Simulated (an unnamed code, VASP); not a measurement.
**TiNi: VASP beside the unnamed code**

Aim: how closely do two programs agree when they are given the same cell, functional and k mesh? The cell is taken from a series of VASP runs on this material, whose earlier steps may have relaxed, scaled or displaced it; both programs get it as it stands.

Method: plane waves, with VASP 6.6.1 beside it; relaxation of cell and atoms at PBEsol with D3(BJ), in the unnamed code.

## Step 1: The structure

It takes space group Pm-3m (No. 221, cubic). The conventional cell has a = 2.930 Å, b = 2.930 Å, c = 2.930 Å, α = 90.00°, β = 90.00°, γ = 90.00°. Ni has 8 Ti at 2.54 Å nearest. Nearest to Ti lie 8 Ni at 2.54 Å. Farther neighbours are not listed.

## Step 2: unnamed code: relaxation of cell and atoms, PBEsol with D3(BJ)

The unnamed code runs on its default PAW (the set named soft_2) files.

The relaxed volume is the usual yardstick between codes: its relative difference is about their pressure difference at one cell divided by the bulk modulus.

Input file input.yaml:

```yaml
crystal:
  lattice:
    - [2.9302789605, 0.0, 0.0]
    - [0.0, 2.9302789605, 0.0]
    - [0.0, 0.0, 2.9302789605]
  atoms:
    - { symbol: Ni, position: [0.0, 0.0, 0.0], spin: 1.0 }
    - { symbol: Ti, position: [0.5, 0.5, 0.5], spin: 1.0 }
hamiltonian:
  xc: pbesol
  pseudopotentials: { kind: paw }
  dispersion: d3bj
magnetization:
  spin_polarized: true
kpoints:
  mp_grid: { grid: [10, 10, 10] }
scf:
  occupations: { method: methfessel_paxton, width: 0.1 }
relax:
  f_tol: 0.01
  max_steps: 60
  cell: { stress_tol: 0.05 }
output:
  forces: true
  stress: true
```

Started as:

```
$ dft run input.yaml --threads 4 --pin off --max-ram 9216MiB --backend cpu --events-out ev --progress --plain --runs-dir out
```

Numbers of over 12 decimals in the logs are rounded to 6 here.

The log of the run:

```text
Engine: dft, aarch64-unknown-linux-gnu
Pseudopotentials: kind: paw
Pseudopotential: Ni, paw, valence charge 18, recommended cutoff 420 eV (normal), Ni.paw
Pseudopotential: Ti, paw, valence charge 12, recommended cutoff 420 eV (normal), Ti.paw
Functional definition: PBEsol
  exchange = pbesol_x
  correlation = pbesol_c
Crystal: 2 atoms, lattice volume = 25.161 Å³
Basis set: ecut = 420 eV, 461 PW (Γ), exchange–correlation on 40×40×40 points (8 copies of the dense FFT grid, shifted against one another)
Bands: 20, of which v1, the nominal top of the filled ones, is band 15 counted from 1 (14 counted from 0)
Symmetry: 48 space group operations
Space group: Pm-3m (ITA 221), of the structure as read, at distance tolerance 2.9e-5 Å
Magnetic group: BNS 221.92 (UNI 1594), of the structure as read, at distance tolerance 2.9e-5 Å
k-points: 56 of 1000
Non-local potential: Ni, projectors of the file, l = 0: 3, l = 1: 2, l = 2: 3, l = 3: 1
Non-local potential: Ti, projectors of the file, l = 0: 3, l = 1: 2, l = 2: 3, l = 3: 1
PAW form: soft (Blöchl's): semilocal exchange-correlation on the pseudo side does not see the compensation charge
PAW frozen core: Ni, regenerated for the run's functional, and the local potential with it (the file was generated under x = pbe(κ = 0.804, μ = 0.219515), c = pbe(β = 0.066725))
PAW frozen core: Ti, regenerated for the run's functional, and the local potential with it (the file was generated under x = pbe(κ = 0.804, μ = 0.219515), c = pbe(β = 0.066725))
PAW one-centre angular grid: Ni, 590 points (default); XC on 64 Gauss nodes
PAW one-centre angular grid: Ti, 590 points (default); XC on 64 Gauss nodes
Initial density: superposition of atomic densities (chi_scale 0.1, normalization cell)
Starting moments: Σ|m| = 2 μB on 2 of 2 sites
Initial wavefunctions: pseudopotential atomic-orbital guess
Functional: x = pbesol(κ = 0.804, μ = 0.123457), c = pbesol(β = 0.046)
SCF iter   1: F=—  HF=-8280.247328 eV  |F-HF|=—  |Δ(HF+E_count)|=         —  Δρ=7.10e-2 (↑7.10e-2 ↓3.78e-2)  dr2=1.67e0  dr2_m=2.34e-1  M=1.356 μB ∫|m|=1.357 μB  β_m=0.30  ethr=3.10e-3  ⟨swp⟩=3.7  Hψ=8304  notcnv=0
Mixer restart at iter 1: flushing history
preconditioner: auto → none  [metal: Δε(μ)=0.005 eV  Ē_g=5.776 eV  σ=0.100 eV  W_gap=0.03  n_scr=6 (ndim 8)  ℏωp=27.7 eV  f_vac=0.000  D(μ)=2.47/eV (n_scr^D=26)  sad-step TF]
SCF iter   2: F=—  HF=-8279.641478 eV  |F-HF|=—  |Δ(HF+E_count)|=   6.06e-1  Δρ=4.08e-2 (↑4.08e-2 ↓3.47e-2)  dr2=8.11e-1  dr2_m=1.85e-1  M=1.218 μB ∫|m|=1.219 μB  β_m=0.39  ethr=3.10e-3  ⟨swp⟩=2.2  Hψ=4146  notcnv=0  defer=36
SCF iter   3: F=—  HF=-8280.030079 eV  |F-HF|=—  |Δ(HF+E_count)|=   3.89e-1  Δρ=2.80e-2 (↑2.80e-2 ↓1.65e-2)  dr2=1.14e-1  dr2_m=8.26e-2  M=1.194 μB ∫|m|=1.196 μB  β_m=0.39  ethr=2.70e-3  ⟨swp⟩=3.0  Hψ=4076  notcnv=0  defer=36
SCF iter   4: F=—  HF=-8280.420097 eV  |F-HF|=—  |Δ(HF+E_count)|=         —  Δρ=7.65e-2 (↑7.65e-2 ↓6.86e-2)  dr2=2.78e-2  dr2_m=1.21e0  M=0.120 μB ∫|m|=0.143 μB  β_m=1.00  ethr=3.80e-4  ⟨swp⟩=2.1  Hψ=3692  notcnv=0  defer=34
Mixer restart at iter 4: flushing history
SCF iter   5: F=—  HF=-8280.784455 eV  |F-HF|=—  |Δ(HF+E_count)|=   3.64e-1  Δρ=4.93e-2 (↑3.69e-2 ↓4.93e-2)  dr2=1.25e0  dr2_m=9.72e-3  M=0.049 μB ∫|m|=0.056 μB  β_m=0.39  ethr=1.67e-4  ⟨swp⟩=2.1  Hψ=4448  notcnv=0  defer=34
SCF iter   6: F=—  HF=-8281.061718 eV  |F-HF|=—  |Δ(HF+E_count)|=   2.77e-1  Δρ=5.69e-2 (↑5.69e-2 ↓4.83e-2)  dr2=1.98e0  dr2_m=5.68e-3  M=0.029 μB ∫|m|=0.038 μB  β_m=0.23  ethr=1.67e-4  ⟨swp⟩=3.4  Hψ=6200  notcnv=0  defer=18
SCF iter   7: F=—  HF=-8280.723744 eV  |F-HF|=—  |Δ(HF+E_count)|=   3.38e-1  Δρ=1.01e-2 (↑1.01e-2 ↓4.56e-3)  dr2=2.79e-2  dr2_m=5.05e-3  M=0.029 μB ∫|m|=0.036 μB  β_m=0.42  ethr=1.67e-4  ⟨swp⟩=2.3  Hψ=5384  notcnv=0  defer=27
SCF iter   8: F=—  HF=-8280.728713 eV  |F-HF|=—  |Δ(HF+E_count)|=   4.97e-3  Δρ=5.15e-3 (↑1.42e-3 ↓5.15e-3)  dr2=6.71e-3  dr2_m=1.24e-3  M=0.017 μB ∫|m|=0.021 μB  β_m=0.51  ethr=9.31e-5  ⟨swp⟩=2.2  Hψ=3915  notcnv=0  defer=23
SCF iter   9: F=—  HF=-8280.735426 eV  |F-HF|=—  |Δ(HF+E_count)|=   6.71e-3  Δρ=8.92e-4 (↑5.95e-4 ↓8.92e-4)  dr2=5.34e-5  dr2_m=1.18e-4  M=0.006 μB ∫|m|=0.007 μB  β_m=0.70  ethr=2.24e-5  ⟨swp⟩=2.0  Hψ=3064  notcnv=0  defer=23
SCF iter  10: F=—  HF=-8280.735808 eV  |F-HF|=—  |Δ(HF+E_count)|=   3.82e-4  Δρ=1.64e-4 (↑1.64e-4 ↓6.03e-5)  dr2=9.34e-6  dr2_m=1.50e-6  M=0.001 μB ∫|m|=0.001 μB  β_m=0.82  ethr=1.78e-7  ⟨swp⟩=2.1  Hψ=3625  notcnv=0  defer=23
SCF iter  11: F=—  HF=-8280.730147 eV  |F-HF|=—  |Δ(HF+E_count)|=         —  Δρ=2.14e-4 (↑2.12e-4 ↓2.14e-4)  dr2=2.73e-5  dr2_m=7.76e-8  M=0.001 μB ∫|m|=0.001 μB  β_m=0.82  ethr=3.11e-8  ⟨swp⟩=2.2  Hψ=3138  notcnv=0  defer=23
Mixer restart at iter 11: flushing history
iteration 11: the input's own smearing fills from here on; a Gaussian of 0.1 eV has filled iterations ahead of it
SCF iter  12: F=—  HF=-8280.730192 eV  |F-HF|=—  |Δ(HF+E_count)|=   4.58e-5  S|Δr|=    0.00e0  Δρ=8.92e-4 (↑8.92e-4 ↓8.85e-4)  dr2=5.69e-4  dr2_m=3.75e-8  M=0.001 μB ∫|m|=0.001 μB  β_m=0.30  ethr=3.11e-8  ⟨swp⟩=2.1  Hψ=3968  notcnv=0  defer=23  recentre
SCF iter  13: F=—  HF=-8280.730148 eV  |F-HF|=—  |Δ(HF+E_count)|=   4.40e-5  S|Δr|=    0.00e0  Δρ=3.60e-4 (↑3.46e-4 ↓3.60e-4)  dr2=9.82e-5  dr2_m=5.80e-8  M=0.001 μB ∫|m|=0.001 μB  β_m=0.31  ethr=3.11e-8  ⟨swp⟩=2.1  Hψ=4009  notcnv=0  defer=23
SCF iter  14: F=—  HF=-8280.730141 eV  |F-HF|=—  |Δ(HF+E_count)|=   7.57e-6  S|Δr|=    0.00e0  Δρ=4.26e-5 (↑3.68e-5 ↓4.26e-5)  dr2=3.59e-7  dr2_m=4.09e-8  M=0.001 μB ∫|m|=0.001 μB  β_m=0.46  ethr=3.11e-8  ⟨swp⟩=2.0  Hψ=3013  notcnv=0  defer=23
SCF iter  15: F=—  HF=-8280.730141 eV  |F-HF|=—  |Δ(HF+E_count)|=   5.22e-8  S|Δr|=    0.00e0  Δρ=1.09e-5 (↑1.09e-5 ↓8.36e-6)  dr2=2.25e-8  dr2_m=1.62e-8  M=0.000 μB ∫|m|=0.000 μB  β_m=0.73  ethr=3.33e-10  ⟨swp⟩=3.0  Hψ=8357  notcnv=0
SCF iter  16: F=—  HF=-8280.730141 eV  |F-HF|=—  |Δ(HF+E_count)|=   1.30e-8  S|Δr|=    0.00e0  Δρ=7.36e-6 (↑7.36e-6 ↓6.64e-6)  dr2=1.12e-8  dr2_m=7.51e-9  M=0.000 μB ∫|m|=0.000 μB  β_m=0.87  ethr=7.50e-11  ⟨swp⟩=3.0  Hψ=5730  notcnv=0
SCF iter  17: F=—  HF=-8280.730141 eV  |F-HF|=—  |Δ(HF+E_count)|=   1.14e-8  S|Δr|=    0.00e0  Δρ=5.95e-6 (↑5.95e-6 ↓5.89e-6)  dr2=2.53e-8  dr2_m=3.93e-10  M=0.000 μB ∫|m|=0.000 μB  β_m=0.89  ethr=3.75e-11  ⟨swp⟩=3.1  Hψ=6095  notcnv=0
SCF iter  18: F=—  HF=-8280.730141 eV  |F-HF|=—  |Δ(HF+E_count)|=   1.48e-9  S|Δr|=    0.00e0  Δρ=2.09e-6 (↑2.09e-6 ↓1.87e-6)  dr2=2.96e-9  dr2_m=5.38e-11  M=0.000 μB ∫|m|=0.000 μB  β_m=0.94  ethr=3.75e-11  ⟨swp⟩=3.0  Hψ=5144  notcnv=0
SCF iter  19: F=-8280.730141 eV  HF=-8280.730141 eV  |F-HF|=5.64e-11  |Δ(HF+E_count)|=  1.87e-10  S|Δr|=    0.00e0  Δρ=3.75e-7 (↑3.75e-7 ↓2.35e-7)  dr2=5.87e-11  dr2_m=3.83e-12  M=0.000 μB ∫|m|=0.000 μB  ethr=9.88e-12  ⟨swp⟩=2.3  Hψ=4453  notcnv=0
WARN: the starting moments were not kept: the SCF closed with an absolute magnetisation of 3.2e-6 μB, where they sum to 2 μB in size (2 sites). That is at most 0.1 of that sum. Measured as dr2_m measures the in/out step, that magnetisation stands 4.9e-12 eV from none, at or under the dr2_threshold of 1.0e-7 eV: it is no larger than a step whose dr2_m would equal this threshold. The system may hold no moment; this SCF [...]
SCF 1 converged in 19 iterations: F = -8280.730141 eV  dr2 = 5.87e-11
  greatest PAW one-centre occupation: 1.001 electrons in one spin orbital (limit 2), on the Ni atom at site 0 (counted from 0), in its partial waves of l = 1
relax step   1: F+E_penalty+E_count = -8280.73014078 eV  Δ(F+E_penalty+E_count) = +0.000e0 eV  max|allowed force component| = 1.765e-29 eV/Å  Δτ_max = 0.0000 Å  P = +0.529 GPa  Ω = 25.161 Å³  (19 SCF iters, dr2 threshold 1.00e-7 eV, accepted)
[...]
relax step   2: F+E_penalty+E_count = -8280.73023845 eV  Δ(F+E_penalty+E_count) = -9.767e-5 eV  max|allowed force component| = 4.322e-30 eV/Å  Δτ_max = 0.0000 Å  P = +0.066 GPa  Ω = 25.221 Å³  energy of the carried Pulay correction = -1.421e-5 eV  (9 SCF iters, dr2 threshold 2.00e-7 eV, accepted)
[...]
relax step   3: F+E_penalty+E_count = -8280.73023820 eV  Δ(F+E_penalty+E_count) = +2.546e-7 eV  max|allowed force component| = 1.068e-30 eV/Å  Δτ_max = 0.0000 Å  P = +0.000 GPa  Ω = 25.230 Å³  energy of the carried Pulay correction = -1.622e-5 eV  (7 SCF iters, dr2 threshold 1.08e-8 eV, accepted)
[...]
relax step   4: F+E_penalty+E_count = -8280.73025346 eV  Δ(F+E_penalty+E_count) = -1.526e-5 eV  max|allowed force component| = 2.153e-30 eV/Å  Δτ_max = 0.0000 Å  P = +0.001 GPa  Ω = 25.230 Å³  stress off target by 5.59e-4 GPa  SCF on the basis re-selected at this cell (its energy is not comparable with the rows above)  (5 SCF iters)
basis re-selected at this cell: Δ(F+E_penalty+E_count) = -1.526e-5 eV, ΔP = +0.000 GPa vs the last step (what re-selecting the basis moved, of the pressure what is left beyond the Pulay correction that the steps carried, after the strain that the cell walked since its last selection, with what the two solves' SCF thresholds leave and, on support functions, any second-order correction that the steps lacked; it is no m [...]
SCF converged after 5 iterations
Stability not checked: this state was not tested for a lower state beside it, because cold or Methfessel-Paxton smearing, or corrected tetrahedra, fill the levels in a way that the test cannot read (fill_not_monotonic; see scf.lower_state_search)
Magnetization: -0.0000 μB (15.0000 up, 15.0000 down)
Absolute magnetization: 0.0000 μB (∫|ρ↑−ρ↓|, with the PAW one-centre terms)
Spin contamination: 0.0000 ħ² per cell (⟨S²⟩ above its minimum at these occupations)
Per-site moments (μB) at R_I (Å): [(-4.5038268284316034e-7, 1.047756), (-3.902852339127078e-6, 1.047756)]
Free energy (F): -8280.730253 eV
Harris-Foulkes:  -8280.730253 eV  (|F-HF|=3.64e-12)
Internal energy: -8280.730127 eV  (E = F + TS)
E sigma→0 (E₀):  -8280.730222 eV
Entropy (-TS):   -0.000127 eV (-0.063 meV/atom)
Fermi energy:    17.497943 eV
Step filling:    the computed levels leave a gap of 0.0000 eV = 0.0 smearing widths at the electron count; against every level under it full and every level over it empty, smearing changes F+E_penalty+E_count by -0.885 meV and its σ→0 estimate by -0.853 meV
--- Per-component energies (eV) ---
  E_band       = -416.790996
  E_kinetic    = 559.214265
  E_local      = -4451.293678  (includes V_loc(G=0)·N_el)
  E_nonlocal   = 642.423554
  E_hartree    = 1878.741654
  E_xc         = -183.355427
  E_vxc        = -233.727376  (∫ρ·V_xc dr)
  E_paw        = -2615.607003  (= ΣΔE_a)
  E_vpaw       = -690.891494  (= ΣTr[D̂ρ^β])
  E_aug_tail   = 0.000607  (compensation charges beyond the density's cutoff)
  E_ewald      = -4110.052243
  E_disp       = -1.138528  (pairwise vdW)
  E_core_change = 0.336673  (= ΣΔE_core)
  E_smearing   = -0.000127  (= −TS)
  E_closure    = -0.000000  (closes the sum)
  Σ components = -8280.730253   (vs F -8280.730253, Δ=0.00e0)
--- Forces (eV/Å), atoms counted from 1 ---
  atom   1  Ni    -0.00000000    -0.00000000    -0.00000000
  atom   2  Ti     0.00000000     0.00000000     0.00000000
  max |Σ_I F_I| component: 4.11e-30 eV/Å
--- Stress (GPa, compression-positive) ---
        0.000559      -0.000000       0.000000
       -0.000000       0.000559      -0.000000
        0.000000      -0.000000       0.000559
  P = ⅓ Tr σ = 0.0006 GPa (0.006 kbar)
--- Relaxed structure (3 steps of the walk, 3 accepted, 1 SCFs on fresh bases) ---
  F+E_penalty+E_count = -8280.73025346 eV   max|allowed force component| = 2.153e-30 eV/Å   (the final SCF, on the basis selected at the relaxed cell)
  cell:  # Å, volume = 25.2300 Å³
    - [2.932956, 0, 0]
    - [0, 2.932956, 0.0]
    - [0, 0.0, 2.932956]
  atoms:
    - { symbol: Ni, position: [0, 0, 0] }
    - { symbol: Ti, position: [0.5, 0.5, 0.5] }
```

Run time: 5.1 s. Hardware: 4 threads of Arm Neoverse V1, shared host; peak memory 0.35 GiB.

(Continued in part 2 of 2.)

[Lines on the potential files, build, host, timing and source positions are cut from VASP's logs without a mark.]

[Logs are printed without paths, hosts, clocks, repeated set-up lines and the standing remarks that a program may print on its own settings, such as how far it seeks lower states.]

[Hosts, paths, dates, database ids (printed as entryN), source tags and the programs' standing remarks are cut or masked in the printed files.]
